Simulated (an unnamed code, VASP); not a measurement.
# ZrO2 (Cubic zirconia): VASP beside the unnamed code, part 2 of 3

Aim: how closely do two programs agree when they are given the same cell, functional and k mesh? The cell is taken from a series of runs on this material, whose earlier steps may have relaxed, scaled, displaced or heated it; both programs get it as it stands.

VASP 6.6.1 and the unnamed code.

So far: Starting point; VASP: zone-centre phonons, LDA, pair 1.

### 2. VASP: zone-centre phonons, LDA, pair 1 (continued)

Level of this step: LDA; plane waves and PAW (O, Zr_sv) (VASP).

Numbers of over 12 decimals in the logs are rounded to 6 here.

From OUTCAR (step 2):

```text
ion  position               nearest neighbor table
   1  0.250  0.250  0.250-   3 2.18   3 2.18   3 2.18   3 2.18
   2  0.750  0.750  0.750-   3 2.18   3 2.18   3 2.18   3 2.18
   3  0.000  0.000  0.000-   2 2.18   2 2.18   1 2.18   1 2.18   2 2.18   1 2.18   2 2.18   1 2.18

  LATTYP: Found a face centered cubic cell.
 ALAT       =     5.0264737466

 Subroutine GETGRP returns: Found 48 space group operations
 (whereof 48 operations were pure point group operations)

The static configuration has the point symmetry O_h .

 Found     29 irreducible k-points:

   k-points           NKPTS =     29   k-points in BZ     NKDIM =     29   number of bands    NBANDS=     18

   dimension x,y,z NGX =    28 NGY =   28 NGZ =   28
   dimension x,y,z NGXF=    56 NGYF=   56 NGZF=   56

   ENCUT  =  600.0 eV  44.10 Ry    6.64 a.u.   7.10  7.10  7.10*2*pi/ulx,y,z

   NELECT =      24.0000    total number of electrons

 k-points in reciprocal lattice and weights: Automatic mesh
   0.00000000  0.00000000  0.00000000       0.002
   0.12500000  0.00000000  0.00000000       0.016
   0.25000000  0.00000000  0.00000000       0.016
   0.37500000  0.00000000  0.00000000       0.016
   0.50000000  0.00000000  0.00000000       0.008
   0.12500000  0.12500000  0.00000000       0.012
   0.25000000  0.12500000  0.00000000       0.047
   0.37500000  0.12500000  0.00000000       0.047
   0.50000000  0.12500000  0.00000000       0.047
[...]
-0.37500000  0.50000000  0.12500000       0.023
  -0.25000000  0.50000000  0.25000000       0.012

 average (electrostatic) potential at core
       1 -67.2685       2 -67.2685       3 -75.0414

  Total        0.1103605      0.1103605      0.1103605      0.0000000      0.0000000     -0.0000000
  in kB        5.5692168      5.5692168      5.5692168      0.0000000      0.0000000     -0.0000000
  external PRESSURE =       5.5692168 kB  Pullay stress =       0.0000000 kB

  energy-cutoff  :      600.00
  volume of cell :       31.75
      direct lattice vectors                 reciprocal lattice vectors
     0.000000000  2.513236873  2.513236873    -0.198946627  0.198946627  0.198946627
     2.513236873  0.000000000  2.513236873     0.198946627 -0.198946627  0.198946627
     2.513236873  2.513236873  0.000000000     0.198946627  0.198946627 -0.198946627

 POSITION                                       TOTAL-FORCE (eV/Angst)
 -----------------------------------------------------------------------------------
      1.25662      1.25662      1.25662         0.000000      0.000000      0.000000
      3.76986      3.76986      3.76986         0.000000     -0.000000     -0.000000
      0.00000      0.00000      0.00000        -0.000000     -0.000000     -0.000000
 -----------------------------------------------------------------------------------
    total drift:                                0.000000      0.000000      0.000000

 MACROSCOPIC STATIC DIELECTRIC TENSOR (including local field effects in DFT)
 ------------------------------------------------------
           5.814538    -0.000000    -0.000000
           0.000000     5.814538    -0.000000
           0.000000     0.000000     5.814538
 ------------------------------------------------------

 PIEZOELECTRIC TENSOR (including local field effects)  for field in x, y, z        (C/m^2)
          XX          YY          ZZ          XY          YZ          ZX
  --------------------------------------------------------------------------------
  x     0.00000     0.00000     0.00000     0.00000     0.00000     0.00000
  y     0.00000     0.00000     0.00000     0.00000     0.00000     0.00000
  z     0.00000     0.00000     0.00000     0.00000     0.00000     0.00000

 BORN EFFECTIVE CHARGES (including local field effects) (in |e|, cummulative output)
 ---------------------------------------------------------------------------------
 ion    1
    1    -2.87112     0.00000     0.00000
    2     0.00000    -2.87112     0.00000
    3     0.00000     0.00000    -2.87112
 ion    2
    1    -2.87112     0.00000     0.00000
    2     0.00000    -2.87112     0.00000
    3     0.00000     0.00000    -2.87112
 ion    3
    1     5.74224     0.00000     0.00000
    2    -0.00000     5.74224     0.00000
    3     0.00000     0.00000     5.74224

 Eigenvectors and eigenvalues of the dynamical matrix
 ----------------------------------------------------

   1 f  =   17.477045 THz   109.811510 2PiTHz  582.971457 cm-1    72.279216 meV
             X         Y         Z           dx          dy          dz
      1.256618  1.256618  1.256618     0.100510    0.673380    0.190937
      3.769855  3.769855  3.769855    -0.100510   -0.673380   -0.190937
      0.000000  0.000000  0.000000     0.000000   -0.000000    0.000000

   2 f  =   17.477045 THz   109.811510 2PiTHz  582.971457 cm-1    72.279216 meV
             X         Y         Z           dx          dy          dz
      1.256618  1.256618  1.256618     0.699873   -0.099094   -0.018939
      3.769855  3.769855  3.769855    -0.699873    0.099094    0.018939
      0.000000  0.000000  0.000000    -0.000000    0.000000    0.000000

   3 f  =   17.477045 THz   109.811510 2PiTHz  582.971457 cm-1    72.279216 meV
             X         Y         Z           dx          dy          dz
      1.256618  1.256618  1.256618    -0.008722   -0.191676    0.680576
      3.769855  3.769855  3.769855     0.008722    0.191676   -0.680576
      0.000000  0.000000  0.000000     0.000000   -0.000000    0.000000

   4 f  =    8.061263 THz    50.650408 2PiTHz  268.894782 cm-1    33.338689 meV
             X         Y         Z           dx          dy          dz
      1.256618  1.256618  1.256618    -0.000000    0.000000   -0.608161
      3.769855  3.769855  3.769855    -0.000000    0.000000   -0.608161
      0.000000  0.000000  0.000000    -0.000000    0.000000    0.510178

   5 f  =    8.061263 THz    50.650408 2PiTHz  268.894782 cm-1    33.338689 meV
             X         Y         Z           dx          dy          dz
      1.256618  1.256618  1.256618    -0.000000    0.608161    0.000000
      3.769855  3.769855  3.769855    -0.000000    0.608161    0.000000
      0.000000  0.000000  0.000000    -0.000000   -0.510178    0.000000

   6 f  =    8.061263 THz    50.650408 2PiTHz  268.894782 cm-1    33.338689 meV
             X         Y         Z           dx          dy          dz
      1.256618  1.256618  1.256618     0.608161    0.000000   -0.000000
      3.769855  3.769855  3.769855     0.608161   -0.000000    0.000000
      0.000000  0.000000  0.000000    -0.510178   -0.000000    0.000000

   7 f/i=    0.005436 THz     0.034156 2PiTHz    0.181329 cm-1     0.022482 meV
             X         Y         Z           dx          dy          dz
      1.256618  1.256618  1.256618    -0.359440   -0.030704   -0.000891
      3.769855  3.769855  3.769855    -0.359440   -0.030704   -0.000891
      0.000000  0.000000  0.000000    -0.856946   -0.073202   -0.002125

   8 f/i=    0.005436 THz     0.034156 2PiTHz    0.181329 cm-1     0.022482 meV
             X         Y         Z           dx          dy          dz
      1.256618  1.256618  1.256618     0.010103   -0.128054    0.337106
      3.769855  3.769855  3.769855     0.010103   -0.128054    0.337106
      0.000000  0.000000  0.000000     0.024086   -0.305296    0.803700

   9 f/i=    0.005436 THz     0.034156 2PiTHz    0.181329 cm-1     0.022482 meV
             X         Y         Z           dx          dy          dz
      1.256618  1.256618  1.256618     0.029008   -0.335857   -0.128449
      3.769855  3.769855  3.769855     0.029008   -0.335857   -0.128449
      0.000000  0.000000  0.000000     0.069159   -0.800721   -0.306237

 MACROSCOPIC STATIC DIELECTRIC TENSOR IONIC CONTRIBUTION
 ------------------------------------------------------
          29.797902    -0.000000     0.000000
          -0.000000    29.797902    -0.000000
           0.000000    -0.000000    29.797902
 ------------------------------------------------------

 ELASTIC MODULI CONTR FROM IONIC RELAXATION (kBar)
 Direction    XX          YY          ZZ          XY          YZ          ZX
 --------------------------------------------------------------------------------
 XX          -0.0000     -0.0000     -0.0000     -0.0000     -0.0000     -0.0000
 YY          -0.0000     -0.0000     -0.0000     -0.0000     -0.0000     -0.0000
 ZZ          -0.0000     -0.0000     -0.0000     -0.0000     -0.0000     -0.0000
 XY          -0.0000     -0.0000     -0.0000   -335.9621      0.0000     -0.0000
 YZ          -0.0000     -0.0000     -0.0000      0.0000   -335.9621     -0.0000
 ZX          -0.0000     -0.0000     -0.0000     -0.0000     -0.0000   -335.9621
 --------------------------------------------------------------------------------

 PIEZOELECTRIC TENSOR IONIC CONTR  for field in x, y, z        (C/m^2)
          XX          YY          ZZ          XY          YZ          ZX
  --------------------------------------------------------------------------------
  x    -0.00000    -0.00000    -0.00000    -0.00000    -0.00000     0.00000
  y    -0.00000    -0.00000    -0.00000    -0.00000    -0.00000    -0.00000
  z     0.00000     0.00000     0.00000     0.00000     0.00000    -0.00000
```

### 3. The unnamed code: zone-centre phonons, LDA, pair 1

The unnamed code runs on its PAW soft_1 files.

The same cell, functional (in two slightly different forms) and mesh now go to the unnamed code, which takes its cutoff from its data sets.

Input file input.yaml:

```yaml
crystal:
  lattice:
    - [0.0, 2.5132368733, 2.5132368733]
    - [2.5132368733, 0.0, 2.5132368733]
    - [2.5132368733, 2.5132368733, 0.0]
  atoms:
    - { symbol: O, position: [0.25, 0.25, 0.25] }
    - { symbol: O, position: [0.75, 0.75, 0.75] }
    - { symbol: Zr, position: [0.0, 0.0, 0.0] }
kpoints:
  mp_grid: { grid: [8, 8, 8] }
hamiltonian:
  xc: lda
  pseudopotentials: { kind: paw, paw: { folder: soft_1 }, xc_functional: pbe }
scf:
  occupations: { method: fixed }
output:
  eigenvalues: true
phonons:
  method: dfpt
  dielectric: true
  rigid_motions: translations
```

Run with:

```bash
$ dft run input.yaml --threads 4 --pin off --max-ram 10240MiB --backend cpu --events-out ev --progress --plain --runs-dir out
```

What it wrote:

```text
Engine: dft, x86_64-unknown-linux-gnu
Pseudopotentials: kind: paw
Pseudopotential: O, paw, valence charge 6, recommended cutoff 420 eV (normal), soft_1/O.paw
Pseudopotential: Zr, paw, valence charge 12, recommended cutoff 420 eV (normal), soft_1/Zr.paw
Functional definition: SPW92
  exchange = slater_x
  correlation = pw_c
Crystal: 3 atoms, lattice volume = 31.749 Å³
Basis set: ecut = 420 eV, 609 PW (Γ), exchange–correlation on 48×48×48 points (8 copies of the dense FFT grid, shifted against one another)
Bands: 16, of which v1, the nominal top of the filled ones, is band 12 counted from 1 (11 counted from 0)
Symmetry: 48 space group operations
k-points: 95 of 512 (irreducible under 4 space group operations, time reversal used)
Non-local potential: O, projectors of the file, l = 0: 2, l = 1: 2, l = 2: 1
Non-local potential: Zr, projectors of the file, l = 0: 3, l = 1: 2, l = 2: 2, l = 3: 1
PAW form: soft (Blöchl's): semilocal exchange-correlation on the pseudo side does not see the compensation charge
PAW frozen core: O, regenerated for the run's functional, and the local potential with it (the file was generated under x = pbe(κ = 0.804, μ = 0.219515), c = pbe(β = 0.066725))
PAW frozen core: Zr, regenerated for the run's functional, and the local potential with it (the file was generated under x = pbe(κ = 0.804, μ = 0.219515), c = pbe(β = 0.066725))
PAW one-centre angular grid: O, 110 points (default); XC on 64 Gauss nodes
PAW one-centre angular grid: Zr, 590 points (default); XC on 64 Gauss nodes
Initial density: superposition of atomic densities (chi_scale 0.1, normalization cell, long waves kept (reshape's long-wave potential 0.00 eV rms))
Initial wavefunctions: pseudopotential atomic-orbital guess
Functional: x = slater, c = lda
SCF iter   1: F=—  HF=-5193.751753 eV  |F-HF|=—  |Δ(HF+E_count)|=         —  Δρ=5.61e-2  dr2=9.30e-1  ethr=3.10e-3  ⟨swp⟩=4.0  Hψ=6721  notcnv=0  defer=190
preconditioner: auto → none  [insulator: Δε(μ)=3.747 eV  Ē_g=17.607 eV  n_scr=14 (ndim 8)  ℏωp=30.9 eV  f_vac=0.000  ε∞_Penn≈4.1]
SCF iter   2: F=—  HF=-5193.605786 eV  |F-HF|=—  |Δ(HF+E_count)|=   1.46e-1  Δρ=3.61e-2  dr2=2.20e-1  ethr=3.10e-3  ⟨swp⟩=2.7  Hψ=3138  notcnv=0  defer=190
SCF iter   3: F=—  HF=-5193.598945 eV  |F-HF|=—  |Δ(HF+E_count)|=   6.84e-3  Δρ=1.78e-2  dr2=1.12e-1  ethr=9.16e-4  ⟨swp⟩=2.0  Hψ=2446  notcnv=0  defer=190
SCF iter   4: F=—  HF=-5193.578866 eV  |F-HF|=—  |Δ(HF+E_count)|=   2.01e-2  Δρ=2.65e-3  dr2=1.06e-3  ethr=4.68e-4  ⟨swp⟩=2.0  Hψ=2320  notcnv=0  defer=190
SCF iter   5: F=—  HF=-5193.579282 eV  |F-HF|=—  |Δ(HF+E_count)|=   4.15e-4  Δρ=3.27e-4  dr2=1.75e-5  ethr=4.40e-6  ⟨swp⟩=2.0  Hψ=2923  notcnv=0  defer=190
SCF iter   6: F=—  HF=-5193.579286 eV  |F-HF|=—  |Δ(HF+E_count)|=   4.02e-6  Δρ=8.29e-5  dr2=2.69e-6  ethr=7.28e-8  ⟨swp⟩=2.0  Hψ=2571  notcnv=0  defer=13
SCF iter   7: F=—  HF=-5193.579285 eV  |F-HF|=—  |Δ(HF+E_count)|=   9.83e-7  Δρ=1.90e-5  dr2=1.43e-7  ethr=1.12e-8  ⟨swp⟩=2.9  Hψ=2718  notcnv=0
SCF iter   8: F=—  HF=-5193.579285 eV  |F-HF|=—  |Δ(HF+E_count)|=   3.89e-8  Δρ=2.21e-6  dr2=1.87e-9  ethr=5.96e-10  ⟨swp⟩=2.8  Hψ=2796  notcnv=0
SCF iter   9: F=-5193.579285 eV  HF=-5193.579285 eV  |F-HF|=7.28e-12  |Δ(HF+E_count)|=  5.10e-10  Δρ=1.49e-7  dr2=8.39e-12  ethr=1.00e-12  ⟨swp⟩=7.0  Hψ=9907  notcnv=0
SCF 1 converged in 9 iterations: F = -5193.579285 eV  dr2 = 8.39e-12
  greatest PAW one-centre occupation: 0.994 electrons in one spin orbital (limit 2), on the Zr atom at site 2 (counted from 0), in its partial waves of l = 0
DFPT response loops at Γ: preconditioner auto → none (the input reference at scf.mixing.eps_inf says where Resta's filter doesn't serve); β = 0.50; Broyden in place of MSR1
SCF converged after 9 iterations
Free energy (F): -5193.579285 eV
Harris-Foulkes:  -5193.579285 eV  (|F-HF|=7.28e-12)
Internal energy: -5193.579285 eV  (E = F + TS)
E sigma→0 (E₀):  -5193.579285 eV
Fermi energy:    12.358904 eV
--- Per-component energies (eV) ---
  E_band       = -54.017344
  E_kinetic    = 656.380945
  E_local      = -1086.288650  (includes V_loc(G=0)·N_el)
  E_nonlocal   = 184.507495
  E_hartree    = 372.098868
  E_xc         = -297.195301
  E_vxc        = -367.193007  (∫ρ·V_xc dr)
  E_paw        = -3161.914066  (= ΣΔE_a)
  E_vpaw       = -185.623462  (= ΣTr[D̂ρ^β])
  E_aug_tail   = 0.001576  (compensation charges beyond the density's cutoff)
  E_ewald      = -1861.734395
  E_core_change = 0.564243  (= ΣΔE_core)
  E_smearing   = -0.000000  (= −TS)
  E_closure    = 0.000000  (closes the sum)
  Σ components = -5193.579285   (vs F -5193.579285, Δ=0.00e0)
--- Band table (eV; the first three rows and the last of 95) ---
  k-point 0: bands = [... 8 lower, 6.8559, 11.8030, 11.8030, 11.8030, 15.7098, 15.7098, 19.0098, 22.2153]
  k-point 1: bands = [... 8 lower, 7.3149, 11.4274, 11.5001, 11.5001, 16.0287, 16.0287, 19.4762, 21.6399]
  k-point 2: bands = [... 8 lower, 8.3771, 10.6801, 10.9870, 10.9870, 16.4817, 16.4817, 19.3484, 21.4990]
  k-point 94: bands = [... 8 lower, 9.8958, 9.8958, 10.9221, 12.1445, 16.8666, 17.0417, 19.0002, 19.0002]
--- Phonons (Γ-DFPT): 2 representative perturbations + reference, on 95 of 512 k-points (Σ response iterations 6) ---
  k mesh reduced under 4 symmetry operations, with k and −k counted as one. Each operation leaves every solved perturbation unchanged. A smaller set is not considered because the run solves the response to a homogeneous field
  ASR residual: 1.110e-4 → 0.000e0 eV/Å²; symmetrization residual: 1.120e-6 eV/Å²
  ASR residual per site (eV/Å²): 2.34e-5 2.34e-5 1.11e-4
  Γ frequencies (cm⁻¹): 0.00 0.00 0.00 262.41 262.41 262.41 580.30 580.30 580.30
  ε∞ (high-frequency dielectric tensor):
        5.801390     0.000000     0.000000
       -0.000000     5.801390     0.000000
        0.000000    -0.000000     5.801390
  ε⁰ (static dielectric tensor: ions relaxed, cell fixed):
       37.142149    -0.000000     0.000000
       -0.000000    37.142149    -0.000000
        0.000000    -0.000000    37.142149
  ε⁰ − ε∞ (ionic part):
       31.340759    -0.000000     0.000000
       -0.000000    31.340759    -0.000000
        0.000000    -0.000000    31.340759
  softest optical mode at Γ: 262.41 cm⁻¹; the repairs (sum rule, projections) moved no ω² at Γ by more than (0.75 cm⁻¹)²
  Born effective charges Z* (e; rows j = field, columns β = displacement):
    site 0:
        -2.87166    0.00000   -0.00000
        -0.00000   -2.87166    0.00000
        -0.00000   -0.00000   -2.87166
    site 1:
        -2.87166    0.00000   -0.00000
        -0.00000   -2.87166   -0.00000
         0.00000   -0.00000   -2.87166
    site 2:
         5.74332   -0.00000    0.00000
         0.00000    5.74332   -0.00000
        -0.00000    0.00000    5.74332
  Z* charge neutrality: 1.577e-6 e pre-enforcement
  k-mesh period / interband length: 28.4 Å / 1.39 Å = 20.53 at k = (0.0000, 0.0000, 0.0000), direct gap 3.907 eV — 14 or more, which is no proof of convergence
  optical modes at Γ without the LO–TO term, one row a degenerate level:
      ω (cm⁻¹)  modes    IR ((D/Å)²/amu)
        262.41      3            96.3759
        580.30      3             0.0000
  optical modes at Γ + LO–TO along q̂ = [1.0000, 0.0000, 0.0000]:
      ω (cm⁻¹)  modes    IR ((D/Å)²/amu)
        262.41      2            64.2506
        580.30      3             0.0000
        663.97      1            32.1253
  optical modes at Γ + LO–TO along q̂ = [0.0000, 1.0000, 0.0000]:
      ω (cm⁻¹)  modes    IR ((D/Å)²/amu)
        262.41      2            64.2506
        580.30      3             0.0000
        663.97      1            32.1253
  optical modes at Γ + LO–TO along q̂ = [0.0000, 0.0000, 1.0000]:
      ω (cm⁻¹)  modes    IR ((D/Å)²/amu)
        262.41      2            64.2506
        580.30      3             0.0000
        663.97      1            32.1253
```

Elapsed: 23 s, on 4 threads of Intel Xeon at 2.50GHz (Skylake/Cascade Lake), shared host; peak memory 0.49 GiB.

### 4. Comparison

Known differences besides the potentials themselves: the two LDA forms differ slightly; fixed occupations in the unnamed code, narrow Gaussian smearing in VASP; the cutoff is 420 eV in the unnamed code and 600 eV in VASP; VASP's log shows a relativistic correction to its local exchange, the unnamed code's none. Total energies have different zeros and are not compared.

Both answers:

```csv
quantity,unnamed code,VASP,difference
ε∞ xx,5.80,5.81,-0.23 %
ε∞ yy,5.80,5.81,-0.23 %
ε∞ zz,5.80,5.81,-0.23 %
Born charge of O1 (mean of the diagonal) (e),-2.87,-2.87,0.00
Born charge of Zr3 (mean of the diagonal) (e),5.74,5.74,0.00
optical mode 1 to 3 (cm⁻¹),262.4,268.9,-2.41 %
optical mode 4 to 6 (cm⁻¹),580.3,583.0,-0.46 %
```

Modes are paired by rising frequency, not by their patterns, so a pair may set unlike modes beside each other; they are those without the splitting of longitudinal modes.

### 5. The unnamed code: zone-centre phonons, LDA, pair 2

Second derivatives magnify differences that forces hide, and they need a tight electronic threshold. The cell compared in this pair holds 30.79 Å³, against 31.75 Å³ for the pair before.

The cell is taken from a series of runs on this material, whose earlier steps may have relaxed, scaled, displaced or heated it; both programs get it as it stands.

input.yaml, the sections that differ from step 3:

```yaml
crystal:
  lattice:
    - [0.154585567, 2.5672929655, 2.5672929655]
    - [2.5672929655, 0.154585567, 2.5672929655]
    - [2.5672929655, 2.5672929655, 0.154585567]
  atoms:
    - { symbol: O, position: [0.2459663916, 0.2459663916, 0.2459663916] }
    - { symbol: O, position: [0.7540336084, 0.7540336084, 0.7540336084] }
    - { symbol: Zr, position: [0.0, 0.0, 0.0] }
# kpoints, hamiltonian, scf, output, phonons: as in step 3
```

What it wrote:

```text
[...]
Crystal: 3 atoms, lattice volume = 30.789 Å³
Basis set: ecut = 420 eV, 587 PW (Γ), exchange–correlation on 50×50×50 points (8 copies of the dense FFT grid, shifted against one another)
Bands: 16, of which v1, the nominal top of the filled ones, is band 12 counted from 1 (11 counted from 0)
Symmetry: 12 space group operations
k-points: 150 of 512 (irreducible under 2 space group operations, time reversal used)
[...]
optical modes at Γ + LO–TO along q̂ = [1.0000, 0.0000, 0.0000]:
      ω (cm⁻¹)  modes    IR ((D/Å)²/amu)
[...]
optical modes at Γ + LO–TO along q̂ = [0.0000, 1.0000, 0.0000]:
      ω (cm⁻¹)  modes    IR ((D/Å)²/amu)
[...]
optical modes at Γ + LO–TO along q̂ = [0.0000, 0.0000, 1.0000]:
      ω (cm⁻¹)  modes    IR ((D/Å)²/amu)
[...]
322.83      1            33.8799
        596.01      1             0.0000
        613.49      2             0.0000
        689.60      1            32.5717
[key lines of the parts left out:]
SCF converged after 9 iterations
Free energy (F): -5193.467006 eV
Fermi energy:    12.847685 eV
```

It took 55 s on 4 threads of Intel Xeon at 2.50GHz (Skylake/Cascade Lake), shared host; peak memory 0.59 GiB.

[end of part 2 of 3]

[Lines on the potential files, build, host, timing and source positions are cut from VASP's logs without a mark.]

[Logs are printed without paths, hosts, clocks, repeated set-up lines and the standing remarks that a program may print on its own settings, such as how far it seeks lower states.]

[Hosts, paths, dates, database ids (printed as entryN), source tags and the programs' standing remarks are cut or masked in the printed files.]

[VASP runs that did not converge can be left out without a line of their own.]
